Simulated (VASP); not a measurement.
# Si (P6_3/mmc) in VASP: a series of runs, part 2 of 2

VASP 6.6.1. The steps go on from the part before.

### Step 6. Single point, PBE (biaxial strain in the a-b plane: +1.5 %, then relaxed in part)

INCAR reads:

```
PREC = Accurate
ENCUT = 520
EDIFF = 1E-6
ISMEAR = 0
SIGMA = 0.02
LREAL = F
LASPH = T
NELM = 60
ALGO = Normal
ISIF = 2
LWAVE = F
LCHARG = F
GGA = PE
NBANDS = 16
```

KPOINTS reads:

```
regular mesh
0
Gamma
  12 12 6
```

POSCAR reads:

```
Si
1.0
    3.9090498355      0.0000000000      0.0000000000
   -1.9545249178      3.3853364622      0.0000000000
    0.0000000000      0.0000000000      6.3363238958
Si
4
Direct
    0.3333333333      0.6666666667      0.0617269938
    0.6666666667      0.3333333333      0.5617269938
    0.3333333333      0.6666666667      0.4382730062
    0.6666666667      0.3333333333      0.9382730062
```

Potentials or basis: VASP PAW PBE potentials, release 64 (Si).

Run with:

```console
$ cat potpaw_PBE.64/Si/POTCAR > POTCAR
$ mpirun -np 1 vasp_std > vasp.out
```

OUTCAR:

```text
PREC = Accurate
   ENCUT = 520
   EDIFF = 1E-6
   ISMEAR = 0
   LREAL = F
   LASPH = T
   NELM = 60
   ISIF = 2
   GGA = PE

 ion  position               nearest neighbor table
   1  0.333  0.667  0.062-   3 2.39   4 2.39   4 2.39   4 2.39
   2  0.667  0.333  0.562-   4 2.39   3 2.39   3 2.39   3 2.39
   3  0.333  0.667  0.438-   1 2.39   2 2.39   2 2.39   2 2.39
   4  0.667  0.333  0.938-   2 2.39   1 2.39   1 2.39   1 2.39

  LATTYP: Found a hexagonal cell.
 ALAT       =     3.9090498355
 C/A-ratio  =     1.6209370979

  Lattice vectors:

 A1 = (   3.9090498355,   0.0000000000,   0.0000000000)
 A2 = (  -1.9545249178,   3.3853364622,   0.0000000000)
 A3 = (   0.0000000000,   0.0000000000,   6.3363238958)

Analysis of symmetry for initial positions (statically):
=====================================================================
 Subroutine PRICEL returns:
 Original cell was already a primitive cell.

 Routine SETGRP: Setting up the symmetry group for a
 hexagonal supercell.

 Subroutine GETGRP returns: Found 24 space group operations
 (whereof 12 operations were pure point group operations)
 out of a pool of 24 trial point group operations.

The static configuration has the point symmetry D_3d.
 The point group associated with its full space group is D_6h.

Analysis of symmetry for dynamics (positions and initial velocities):
=====================================================================
 Subroutine PRICEL returns:
 Original cell was already a primitive cell.

 Routine SETGRP: Setting up the symmetry group for a
 hexagonal supercell.

 Subroutine GETGRP returns: Found 24 space group operations
 (whereof 12 operations were pure point group operations)
 out of a pool of 24 trial point group operations.

[... 117 lines left out ...]
   NUPDOWN=      -1.0000    fix difference up-down
   EMIN   =  10.00;   EMAX   =-10.00  energy-range for DOS
   EFERMI =   0.00;   METHOD = LEGACY
   ISMEAR =     0;   SIGMA  =   0.02  broadening in eV -4-tet -1-fermi 0-gaus
   EFERMI_NEDOS =   21; number of points for ismear=-14 and -15
   IALGO  =     38    algorithm
   IMIX   =      4    mixing-type and parameters
     AMIX     =   0.40;   BMIX     =  1.00
     AMIX_MAG =   1.60;   BMIX_MAG =  1.00
  volume/ion in A,a.u.               =      20.96       141.46
  Fermi-wavevector in a.u.,A,eV,Ry     =   0.942493  1.781053 12.085954  0.888293
  Thomas-Fermi vector in A             =   2.070108
   LORBIT       =      0    0 simple, 1 ext, 2 COOP (PROOUT), +10 PAW based schemes
   GGA     = PE    functional components
   LHFCALC =     F    Hartree Fock is set to
   AEXX    =    0.0000 exact exchange contribution
   IVDW    =     0    specifies the selected vdW correction
   LEPSILON=     F    determine dielectric tensor
   LRPA    =     F    only Hartree local field effects (RPA)
 non-spin polarized calculation
 Gauss-broadening in eV      SIGMA  =   0.02
  energy-cutoff  :      520.00
  volume of cell :       83.85
 maximum number of plane-waves:      2297
 NGX is ok and might be reduce to    30
   NGX = 15   NGY = 15   NGZ = 23

 number of electron      16.0000000 magnetization

 Free energy of the ion-electron system (eV)
  ---------------------------------------------------
  ext. energy  EPLUGINS =         0.00000000
  ---------------------------------------------------
  free energy    TOTEN  =       -21.62997310 eV

  energy without entropy =      -21.62997310  energy(sigma->0) =      -21.62997310

 E-fermi :   5.7112     XC(G=0):  -9.2235

 val. band max:        5.5681966355   @ k =   0.0000   0.0000   0.0000
 cond. band min:       6.0092338207   @ k =   0.5000   0.0000   0.0000
 fundamental gap:      0.4410371852
 Fermi energy:         5.7112116368

 k-point     1 :       0.0000    0.0000    0.0000
  band No.  band energies     occupation
      1      -6.2926      2.00000
      2      -4.0089      2.00000
      3      -1.3672      2.00000
      4       4.0372      2.00000
      5       4.0372      2.00000
      6       5.3846      2.00000
[... 433 lines left out ...]
      3      -1.3143      2.00000
      4       0.9805      2.00000
      5       1.2127      2.00000
      6       2.9293      2.00000
[... 8 lines left out ...]
     15      12.4643      0.00000
     16      12.5780      0.00000

 [... further k-points ...]
[... 5 lines left out ...]
  --------------------------------------------------------------------------------------
  -------------------------------------------------------------------------------------
  Total       -1.6642299     -1.6642299     -0.0326484      0.0000000      0.0000000     -0.0000000
  in kB      -31.7990021    -31.7990021     -0.6238242      0.0000000      0.0000000     -0.0000000
  external PRESSURE =     -21.4072761 kB  Pullay stress =       0.0000000 kB

 VOLUME and BASIS-vectors are now :
 -----------------------------------------------------------------------------
  energy-cutoff  :      520.00
  volume of cell :       83.85
      direct lattice vectors                 reciprocal lattice vectors
     3.909049835  0.000000000  0.000000000     0.255816641  0.147695807  0.000000000
    -1.954524918  3.385336462  0.000000000     0.000000000  0.295391614  0.000000000
     0.000000000  0.000000000  6.336323896     0.000000000  0.000000000  0.157820215

 POSITION                                       TOTAL-FORCE (eV/Angst)
 -----------------------------------------------------------------------------------
     -0.00000      2.25689      0.39112         0.000000      0.000000      0.000413
      1.95452      1.12845      3.55928        -0.000000      0.000000      0.000413
     -0.00000      2.25689      2.77704        -0.000000     -0.000000     -0.000413
      1.95452      1.12845      5.94520        -0.000000     -0.000000     -0.000413
 -----------------------------------------------------------------------------------
    total drift:                               -0.000000      0.000000     -0.000000

  FREE ENERGIE OF THE ION-ELECTRON SYSTEM (eV)
  ---------------------------------------------------
  free  energy   TOTEN  =       -21.6299730996 eV

  energy  without entropy=      -21.6299730996  energy(sigma->0) =      -21.62997310
```

stdout:

```text
POSCAR found type information on POSCAR Si
 POSCAR found :  1 types and       4 ions
 scaLAPACK will be used
 LDA part: xc-table for (Slater+PW92), standard interpolation
 POSCAR, INCAR and KPOINTS ok, starting setup
 FFT: planning ... GRIDC
 FFT: planning ... GRID_SOFT
 FFT: planning ... GRID
 WAVECAR not read
 entering main loop
```

It took 1.7 min on 1 thread of Intel Xeon 8259CL, shared host; peak memory 0.23 GiB.

What came out:

| Item | Value |
| --- | --- |
| Free energy | -21.6300 eV |
| Pressure | -2.1 GPa |
| Band gap on the k mesh | 0.44 eV, indirect (least direct gap 0.73 eV) |

Caveat: the cell differs from its parent crystal (biaxial strain in the a-b plane: +1.5 %, then relaxed in part).

### Step 7. Overview

```tsv
level	cell	smearing	gap on the mesh (eV)	pressure (GPa)
PBE	a = 3.794, b = 3.794, c = 6.400 Å, angles 90.0, 90.0, 120.0°, 4 atoms	gaussian 0.02 eV	0.45	2.2
PBEsol	a = 3.794, b = 3.794, c = 6.400 Å, angles 90.0, 90.0, 120.0°, 4 atoms	tetrahedron	0.33	0.5
PBE	a = 3.794, b = 3.794, c = 6.422 Å, angles 90.0, 90.0, 120.0°, 4 atoms	gaussian 0.02 eV	0.51	2.0
PBE	a = 3.909, b = 3.909, c = 6.336 Å, angles 90.0, 90.0, 120.0°, 4 atoms	gaussian 0.02 eV	0.44	-2.1
```

Alike in all rows: task single point; potentials or basis VASP PAW PBE potentials, release 64 (Si); no spin polarisation; k mesh 12 × 12 × 6; cutoff (eV) 520.

Caveats: the PAW data sets were made with another functional, which shifts forces and pressure a little (some runs).

Total energies depend on the potentials used, so only differences within one code and one set of settings carry meaning.
